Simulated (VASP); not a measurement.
# Ga2Pt (P1) in VASP: notebook, part 2 of 2

VASP 6.6.1. Earlier steps stand in the parts before.

**3. Single point, PBEsol**

INCAR reads:

```
PREC     = Accurate       # precision mode
ENCUT    = 520            # plane-wave cutoff, eV
EDIFF    = 1E-7           # SCF threshold, eV
ISMEAR   = -1             # smearing method
SIGMA    = 0.05           # smearing width, eV
LREAL    = False          # projectors in reciprocal space
LASPH    = True           # aspherical terms in the spheres
NELM     = 60             # most SCF steps
ALGO     = Normal         # electronic algorithm
ISIF     = 2              # what is computed and relaxed
LWAVE    = False          # write WAVECAR
LCHARG   = False          # write CHGCAR
GGA      = PS             # functional
NBANDS   = 25             # bands
```

KPOINTS reads:

```
regular mesh
0
Gamma
  5 5 5
```

POSCAR reads:

```
Ga2Pt
1.0
    0.0000000000      2.9555000000      2.9555000000
    2.9555000000      0.0000000000      2.9555000000
    2.9555000000      2.9555000000      0.0000000000
Ga Pt
2 1
Direct
    0.2179352700      0.2489829388      0.2683365442
    0.7145614096      0.7413226662      0.7633947020
   -0.0311152907     -0.0060972700      0.0146075836
```

Potentials or basis: VASP PAW PBE potentials, release 64 (Ga_d, Pt).

On the command line:

```
cat potpaw_PBE.64/Ga_d/POTCAR potpaw_PBE.64/Pt/POTCAR > POTCAR
mpirun -np 1 vasp_std > vasp.out
```

OUTCAR:

```text
PREC = Accurate
   ENCUT = 520
   EDIFF = 1E-7
   ISMEAR = -1
   LREAL = False
   LASPH = True
   NELM = 60
   ISIF = 2
   GGA = PS

 ion  position               nearest neighbor table
   1  0.218  0.249  0.268-   3 2.54   3 2.55   3 2.56   3 2.59   2 2.92
   2  0.715  0.741  0.763-   3 2.54   3 2.55   3 2.56   3 2.59   1 2.92
   3  0.969  0.994  0.015-   1 2.54   2 2.54   1 2.55   2 2.55   2 2.56   1 2.56   1 2.59   2 2.59

  LATTYP: Found a face centered cubic cell.
 ALAT       =     5.9110000000

  Lattice vectors:

 A1 = (   0.0000000000,   2.9555000000,   2.9555000000)
 A2 = (   2.9555000000,   0.0000000000,   2.9555000000)
 A3 = (   2.9555000000,   2.9555000000,   0.0000000000)

Analysis of symmetry for initial positions (statically):
=====================================================================
 Subroutine PRICEL returns:
 Original cell was already a primitive cell.

 Routine SETGRP: Setting up the symmetry group for a
 face centered cubic supercell.

 Subroutine GETGRP returns: Found  1 space group operations
 (whereof  1 operations were pure point group operations)
 out of a pool of 48 trial point group operations.

The static configuration has the point symmetry C_1 .

Analysis of symmetry for dynamics (positions and initial velocities):
=====================================================================
 Subroutine PRICEL returns:
 Original cell was already a primitive cell.

 Routine SETGRP: Setting up the symmetry group for a
 face centered cubic supercell.

 Subroutine GETGRP returns: Found  1 space group operations
 (whereof  1 operations were pure point group operations)
 out of a pool of 48 trial point group operations.

The dynamic configuration has the point symmetry C_1 .

 Subroutine INISYM returns: Found  1 space group operations
 (whereof  1 operations are pure point group operations),
 and found     1 'primitive' translations

----------------------------------------------------------------------------------------

                                     Primitive cell

  volume of cell :      51.6325

  direct lattice vectors                    reciprocal lattice vectors
     0.000000000  2.955500000  2.955500000    -0.169176112  0.169176112  0.169176112
     2.955500000  0.000000000  2.955500000     0.169176112 -0.169176112  0.169176112
     2.955500000  2.955500000  0.000000000     0.169176112  0.169176112 -0.169176112

  length of vectors
     4.179708184  4.179708184  4.179708184     0.293021622  0.293021622  0.293021622

  position of ions in fractional coordinates (direct lattice)
     0.217935270  0.248982939  0.268336544
     0.714561410  0.741322666  0.763394702
     0.968884709  0.993902730  0.014607584

  ion indices of the primitive-cell ions
   primitive index   ion index
                 1           1
                 2           2
                 3           3

----------------------------------------------------------------------------------------

 KPOINTS: regular mesh

Automatic generation of k-mesh.
 Grid dimensions read from file:
 generate k-points for:    5    5    5

 Generating k-lattice:

  Cartesian coordinates                     Fractional coordinates (reciprocal lattice)
    -0.033835222  0.033835222  0.033835222     0.200000000  0.000000000  0.000000000
     0.033835222 -0.033835222  0.033835222     0.000000000  0.200000000  0.000000000
     0.033835222  0.033835222 -0.033835222     0.000000000  0.000000000  0.200000000

  Length of vectors
     0.058604324  0.058604324  0.058604324

  Shift w.r.t. Gamma in fractional coordinates (k-lattice)
     0.000000000  0.000000000  0.000000000

 Subroutine IBZKPT returns following result:
 ===========================================

 Found     63 irreducible k-points:

 Following reciprocal coordinates:
            Coordinates               Weight
  0.000000  0.000000  0.000000      1.000000
  0.200000  0.000000  0.000000      2.000000
  0.000000  0.200000  0.000000      2.000000
  0.000000  0.000000  0.200000      2.000000
  0.200000  0.200000  0.200000      2.000000
  0.400000  0.000000  0.000000      2.000000
[... 16 lines left out ...]
  0.200000  0.400000  0.400000      2.000000
  0.400000  0.000000  0.200000      2.000000
 [... further k-points ...]
   k-points           NKPTS =     63   k-points in BZ     NKDIM =     63   number of bands    NBANDS=     25
   number of dos      NEDOS =    301   number of ions     NIONS =      3
   total plane-waves  NPLWV =  32768
   dimension x,y,z NGX =    32 NGY =   32 NGZ =   32
   dimension x,y,z NGXF=    64 NGYF=   64 NGZF=   64
   ions per type =               2   1
   NGX,Y,Z   is equivalent  to a cutoff of  12.73, 12.73, 12.73 a.u.
   NGXF,Y,Z  is equivalent  to a cutoff of  25.46, 25.46, 25.46 a.u.
 SYSTEM =  unknown system
   PREC   = accura    normal or accurate (medium, high low for compatibility)
   ISTART =      0    job   : 0-new  1-cont  2-samecut
   ICHARG =      2    charge: 1-file 2-atom 10-const
   ISPIN  =      1    spin polarized calculation?
   LNONCOLLINEAR =      F non collinear calculations
   LSORBIT =      F    spin-orbit coupling
   LASPH  =      T    aspherical Exc in radial PAW
   ENCUT  =  520.0 eV  38.22 Ry    6.18 a.u.   7.77  7.77  7.77*2*pi/ulx,y,z
   NELM   =     60;   NELMIN=  2; NELMDL= -5     # of ELM steps
   EDIFF  = 0.1E-06   stopping-criterion for ELM
   LREAL  =      F    real-space projection
   EDIFFG = 0.1E-05   stopping-criterion for IOM
   NSW    =      0    number of steps for IOM
   IBRION =     -1    ionic relax: 0-MD 1-quasi-New 2-CG
   NFREE  =      0    steps in history (QN), initial steepest desc. (CG)
   ISIF   =      2    stress and relaxation
   ISYM   =      2    0-nonsym 1-usesym 2-fastsym
   POTIM  = 0.5000    time-step for ionic-motion
   TEBEG  =    0.0;   TEEND  =   0.0 temperature during run
   PSTRESS=    0.0 pullay stress
   NELECT =      36.0000    total number of electrons
   NUPDOWN=      -1.0000    fix difference up-down
   EMIN   =  10.00;   EMAX   =-10.00  energy-range for DOS
   EFERMI =   0.00;   METHOD = LEGACY
   ISMEAR =    -1;   SIGMA  =   0.05  broadening in eV -4-tet -1-fermi 0-gaus
   EFERMI_NEDOS =   21; number of points for ismear=-14 and -15
   IALGO  =     38    algorithm
   IMIX   =      4    mixing-type and parameters
     AMIX     =   0.40;   BMIX     =  1.00
     AMIX_MAG =   1.60;   BMIX_MAG =  1.00
  volume/ion in A,a.u.               =      17.21       116.14
  Fermi-wavevector in a.u.,A,eV,Ry     =   1.451670  2.743259 28.672198  2.107347
  Thomas-Fermi vector in A             =   2.569141
   LORBIT       =      0    0 simple, 1 ext, 2 COOP (PROOUT), +10 PAW based schemes
   GGA     = PS    functional components
   LHFCALC =     F    Hartree Fock is set to
   AEXX    =    0.0000 exact exchange contribution
   IVDW    =     0    specifies the selected vdW correction
   LEPSILON=     F    determine dielectric tensor
   LRPA    =     F    only Hartree local field effects (RPA)
 non-spin polarized calculation
  energy-cutoff  :      520.00
  volume of cell :       51.63
 maximum number of plane-waves:      1411
   NGX = 15   NGY = 15   NGZ = 15

 number of electron      36.0000010 magnetization

 Free energy of the ion-electron system (eV)
  ---------------------------------------------------
  ext. energy  EPLUGINS =         0.00000000
  ---------------------------------------------------
  free energy    TOTEN  =       -15.37682150 eV

  energy without entropy =      -15.35917647  energy(sigma->0) =      -15.36799899

 E-fermi :   7.1955     XC(G=0): -11.8132

 val. band max:        7.1890589933   @ k =   0.2000   0.4000   0.4000
 cond. band min:       7.2450159321   @ k =   0.0000   0.0000   0.0000
 fundamental gap:      0.0559569388
 Fermi energy:         7.1954892645

 k-point     1 :       0.0000    0.0000    0.0000
  band No.  band energies     occupation
      1      -7.8603      2.00000
      2      -7.8600      2.00000
      3      -7.7554      2.00000
      4      -7.7537      2.00000
      5      -7.7534      2.00000
      6      -7.5815      2.00000
[... 17 lines left out ...]
     24      13.1425      0.00000
     25      13.3942      0.00000

 k-point     2 :       0.2000    0.0000    0.0000
  band No.  band energies     occupation
      1      -7.8200      2.00000
      2      -7.8197      2.00000
      3      -7.7598      2.00000
      4      -7.7391      2.00000
      5      -7.7369      2.00000
      6      -7.5968      2.00000
[... 608 lines left out ...]
 k-point    24 :       0.4000    0.0000    0.2000
  band No.  band energies     occupation
      1      -7.7987      2.00000
      2      -7.7824      2.00000
      3      -7.6995      2.00000
      4      -7.6939      2.00000
      5      -7.6823      2.00000
      6      -7.6524      2.00000
[... 17 lines left out ...]
     24      14.2862      0.00000
     25      18.8556      0.00000

 [... further k-points ...]
[... 5 lines left out ...]
  --------------------------------------------------------------------------------------
  -------------------------------------------------------------------------------------
  Total        0.6675245      0.6712137      0.6694733     -0.3134009     -0.3593861     -0.2281905
  in kB       20.7135682     20.8280438     20.7740391     -9.7249629    -11.1519026     -7.0808482
  external PRESSURE =      20.7718837 kB  Pullay stress =       0.0000000 kB

 VOLUME and BASIS-vectors are now :
 -----------------------------------------------------------------------------
  energy-cutoff  :      520.00
  volume of cell :       51.63
      direct lattice vectors                 reciprocal lattice vectors
     0.000000000  2.955500000  2.955500000    -0.169176112  0.169176112  0.169176112
     2.955500000  0.000000000  2.955500000     0.169176112 -0.169176112  0.169176112
     2.955500000  2.955500000  0.000000000     0.169176112  0.169176112 -0.169176112

 POSITION                                       TOTAL-FORCE (eV/Angst)
 -----------------------------------------------------------------------------------
      1.52894      1.43718      1.37998        -0.103162     -0.024668     -0.043428
      4.44719      4.36810      4.30287         0.037042      0.060293      0.077978
      2.98065      2.90671      5.80102         0.066119     -0.035625     -0.034550
 -----------------------------------------------------------------------------------
    total drift:                               -0.000506      0.000126      0.000046

  FREE ENERGIE OF THE ION-ELECTRON SYSTEM (eV)
  ---------------------------------------------------
  free  energy   TOTEN  =       -15.3768214997 eV

  energy  without entropy=      -15.3591764704  energy(sigma->0) =      -15.36799899
```

It took 2 min on 1 thread of Intel Xeon Platinum 8375C at 2.90GHz (Ice Lake), shared host; peak memory 0.22 GiB.

Results:

| Quantity | Value |
| --- | --- |
| Free energy | -15.3768 eV |
| Pressure | 2.1 GPa |
| Largest force | 0.115 eV/Å |
| Band gap on the k mesh | zero (bands 18 and 19 overlap by 6.36 eV) |

Forces on the atoms (eV/Å):
```
Ga  -0.103 -0.025 -0.043
Ga   0.037  0.060  0.078
Pt   0.066 -0.036 -0.035
```

Caveat: the k points lie up to 0.37 Å⁻¹ apart, too coarse for converged energies and pressures of a metal; the PAW data sets were made with another functional, which shifts forces and pressure a little; spin-orbit coupling is left out, which moves the levels of the heavy elements.

**4. Single point, PBEsol**

INCAR reads:

```
PREC = Accurate ; ENCUT = 520
EDIFF = 1E-6 ; ISMEAR = -1
SIGMA = 0.05 ; LREAL = False
LASPH = True ; NELM = 60
ALGO = Normal ; ISIF = 2
LWAVE = False ; LCHARG = False
GGA = PS ; NBANDS = 25
```

KPOINTS reads:

```
Automatic mesh
0
Gamma
  5 5 5
```

POSCAR reads:

```
Ga2Pt
1.0
    0.0000000000      2.9555000000      2.9555000000
    2.9555000000      0.0000000000      2.9555000000
    2.9555000000      2.9555000000      0.0000000000
Ga Pt
2 1
Direct
    0.2187149929      0.2462444192      0.2665023824
    0.7163174469      0.7435869413      0.7638496703
   -0.0336510547     -0.0056230195      0.0159867577
```

On the command line:

```
cat potpaw_PBE.64/Ga_d/POTCAR potpaw_PBE.64/Pt/POTCAR > POTCAR
mpirun -np 1 vasp_std > vasp.out
```

It took 98 s on 1 thread of Intel Xeon Platinum 8375C at 2.90GHz (Ice Lake), shared host; peak memory 0.22 GiB.

The run converged. Its results:

```yaml
Free_energy: -15.3792 eV
Pressure: 2.1 GPa
Largest_force: 0.059 eV/Å
Band_gap_on_the_k_mesh: zero (bands 18 and 19 overlap by 6.43 eV)
```

Forces in eV/Å, atoms in the order of the input:
```
Ga  -0.023 -0.030 -0.046
Ga   0.031  0.022  0.005
Pt  -0.008  0.007  0.042
```

Stress tensor (GPa, compression positive):
```
 2.05 -0.46 -0.46
-0.46  2.05 -0.48
-0.46 -0.48  2.05
```

Levels at points of the mesh, in eV from the Fermi level:
| k point | band 14 | band 15 | band 16 | band 17 | band 18 | band 19 | band 20 | band 21 | band 22 | band 23 |
| --- | --- | --- | --- | --- | --- | --- | --- | --- | --- | --- |
| (0.00, 0.00, 0.00) | -5.11 | -3.38 | -3.38 | 0.04 | 5.08 | 5.08 | 5.13 | 5.16 | 5.16 | 5.19 |

Caveat: the k points lie up to 0.37 Å⁻¹ apart, too coarse for converged energies and pressures of a metal; the PAW data sets were made with another functional, which shifts forces and pressure a little; spin-orbit coupling is left out, which moves the levels of the heavy elements.

**5. Single point, PBEsol**

INCAR reads:

```
ALGO = Normal ; EDIFF = 1E-6
ENCUT = 520 ; GGA = PS
ISIF = 2 ; ISMEAR = -1
LASPH = T ; LCHARG = F
LREAL = F ; LWAVE = F
NBANDS = 25 ; NELM = 100
PREC = Accurate ; SIGMA = 0.05
```

KPOINTS reads:

```
k-points
0
Gamma
  5 5 5
```

POSCAR reads:

```
Ga2Pt
1.0
    0.0000000000      2.9555000000      2.9555000000
    2.9555000000      0.0000000000      2.9555000000
    2.9555000000      2.9555000000      0.0000000000
Ga Pt
2 1
Direct
    0.2177691504      0.2448273374      0.2657687343
    0.7166902716      0.7448834486      0.7647853288
   -0.0330780269     -0.0055024381      0.0157847380
```

On the command line:

```
cat potpaw_PBE.64/Ga_d/POTCAR potpaw_PBE.64/Pt/POTCAR > POTCAR
mpirun -np 1 vasp_std > vasp.out
```

Wall time 95 s (1 thread of Intel Xeon Platinum 8375C at 2.90GHz (Ice Lake), shared host); peak memory 0.21 GiB.

The run converged. Its results:

| Item | Value |
| --- | --- |
| Free energy | -15.3798 eV |
| Pressure | 2.1 GPa |
| Largest force | 0.017 eV/Å |
| Band gap on the k mesh | zero (bands 18 and 19 overlap by 6.46 eV) |

Forces in eV/Å, atoms in the order of the input:
```
Ga  -0.003 -0.008 -0.013
Ga   0.007  0.013 -0.003
Pt  -0.004 -0.005  0.016
```

Stress tensor (GPa, compression positive):
```
 2.05 -0.09 -0.19
-0.09  2.05 -0.09
-0.19 -0.09  2.05
```

Levels at points of the mesh, in eV from the Fermi level:
| k point | band 14 | band 15 | band 16 | band 17 | band 18 | band 19 | band 20 | band 21 | band 22 | band 23 |
| --- | --- | --- | --- | --- | --- | --- | --- | --- | --- | --- |
| (0.00, 0.00, 0.00) | -5.12 | -3.38 | -3.38 | 0.04 | 5.10 | 5.11 | 5.13 | 5.14 | 5.15 | 5.15 |

Caveat: the k points lie up to 0.37 Å⁻¹ apart, too coarse for converged energies and pressures of a metal; the PAW data sets were made with another functional, which shifts forces and pressure a little; spin-orbit coupling is left out, which moves the levels of the heavy elements.

**6. Overview**

| cell | gap on the mesh (eV) | pressure (GPa) | largest force (eV/Å) |
| --- | --- | --- | --- |
| as given, atomic positions A | none | 2.2 | 0.57 |
| as given, atomic positions B | none | 2.1 | 0.11 |
| as given, atomic positions C | none | 2.1 | 0.06 |
| as given, atomic positions D | none | 2.1 | 0.02 |

Alike in all rows: task single point; level PBEsol; potentials or basis VASP PAW PBE potentials, release 64 (Ga_d, Pt); no spin polarisation; k mesh 5 × 5 × 5; cutoff (eV) 520; smearing fermi-dirac 0.05 eV.

Caveats: all runs use coarse meshes; the PAW data sets were made with another functional, which shifts forces and pressure a little; spin-orbit coupling is left out, which moves the levels of the heavy elements.

Total energies depend on the potentials used, so only differences within one code and one set of settings carry meaning.

The gap in the log of VASP goes by the Fermi energy; the results here count the filled bands.